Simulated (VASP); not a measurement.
Here is the system:

```yaml
crystal:
  lattice:
    - [0.00000, 3.17997, 3.17997]
    - [3.17997, 0.00000, 3.17997]
    - [3.17997, 3.17997, 0.00000]
  atoms:
    - { symbol: Mg, position: [0.25000, 0.25000, 0.25000] }
    - { symbol: Mg, position: [0.75000, 0.75000, 0.75000] }
    - { symbol: Si, position: [0.00000, 0.00000, 0.00000] }
```

Method: PBE GGA, VASP's PBE PAW potentials (set 64) (plane waves; VASP). Run with 530 eV cut-off, 6×6×6 Γ-centred mesh, Gaussian smearing of 0.050 eV, potentials Mg Si.

Question: Give the elastic stiffness tensor with the ions relaxed (GPa, in the frame of the cell).

Answer: 
```csv
,xx,yy,zz,yz,xz,xy
xx,117,24.0,24.0,0.0,0.0,0.0
yy,24.0,117,24.0,0.0,0.0,0.0
zz,24.0,24.0,117,0.0,0.0,0.0
yz,0.0,0.0,0.0,44.8,0.0,0.0
xz,0.0,0.0,0.0,0.0,44.8,0.0
xy,0.0,0.0,0.0,0.0,0.0,44.8
```

Question: Estimate the Hill bulk modulus, Hill shear modulus, Young's modulus, Poisson's ratio.

Answer: 
```json
{
 "hill_bulk_modulus": "54.8 GPa",
 "hill_shear_modulus": "45.4 GPa",
 "Young's modulus": "107 GPa",
 "Poisson's ratio": "0.176"
}
```

Measured: C11 121 GPa (computed value off by -3.7 %), C12 22.0 GPa (computed value off by +8.9 %), C44 46.0 GPa (computed value off by -2.7 %), as given by M. Råsander et al., The Journal of Chemical Physics (2015), arXiv:1505.02379. The calculation is for a static lattice, while the measured C11, C12, C44 hold thermal and zero-point effects, which are part of the difference.

The compound is Mg2Si in the antifluorite structure. It was relaxed first.
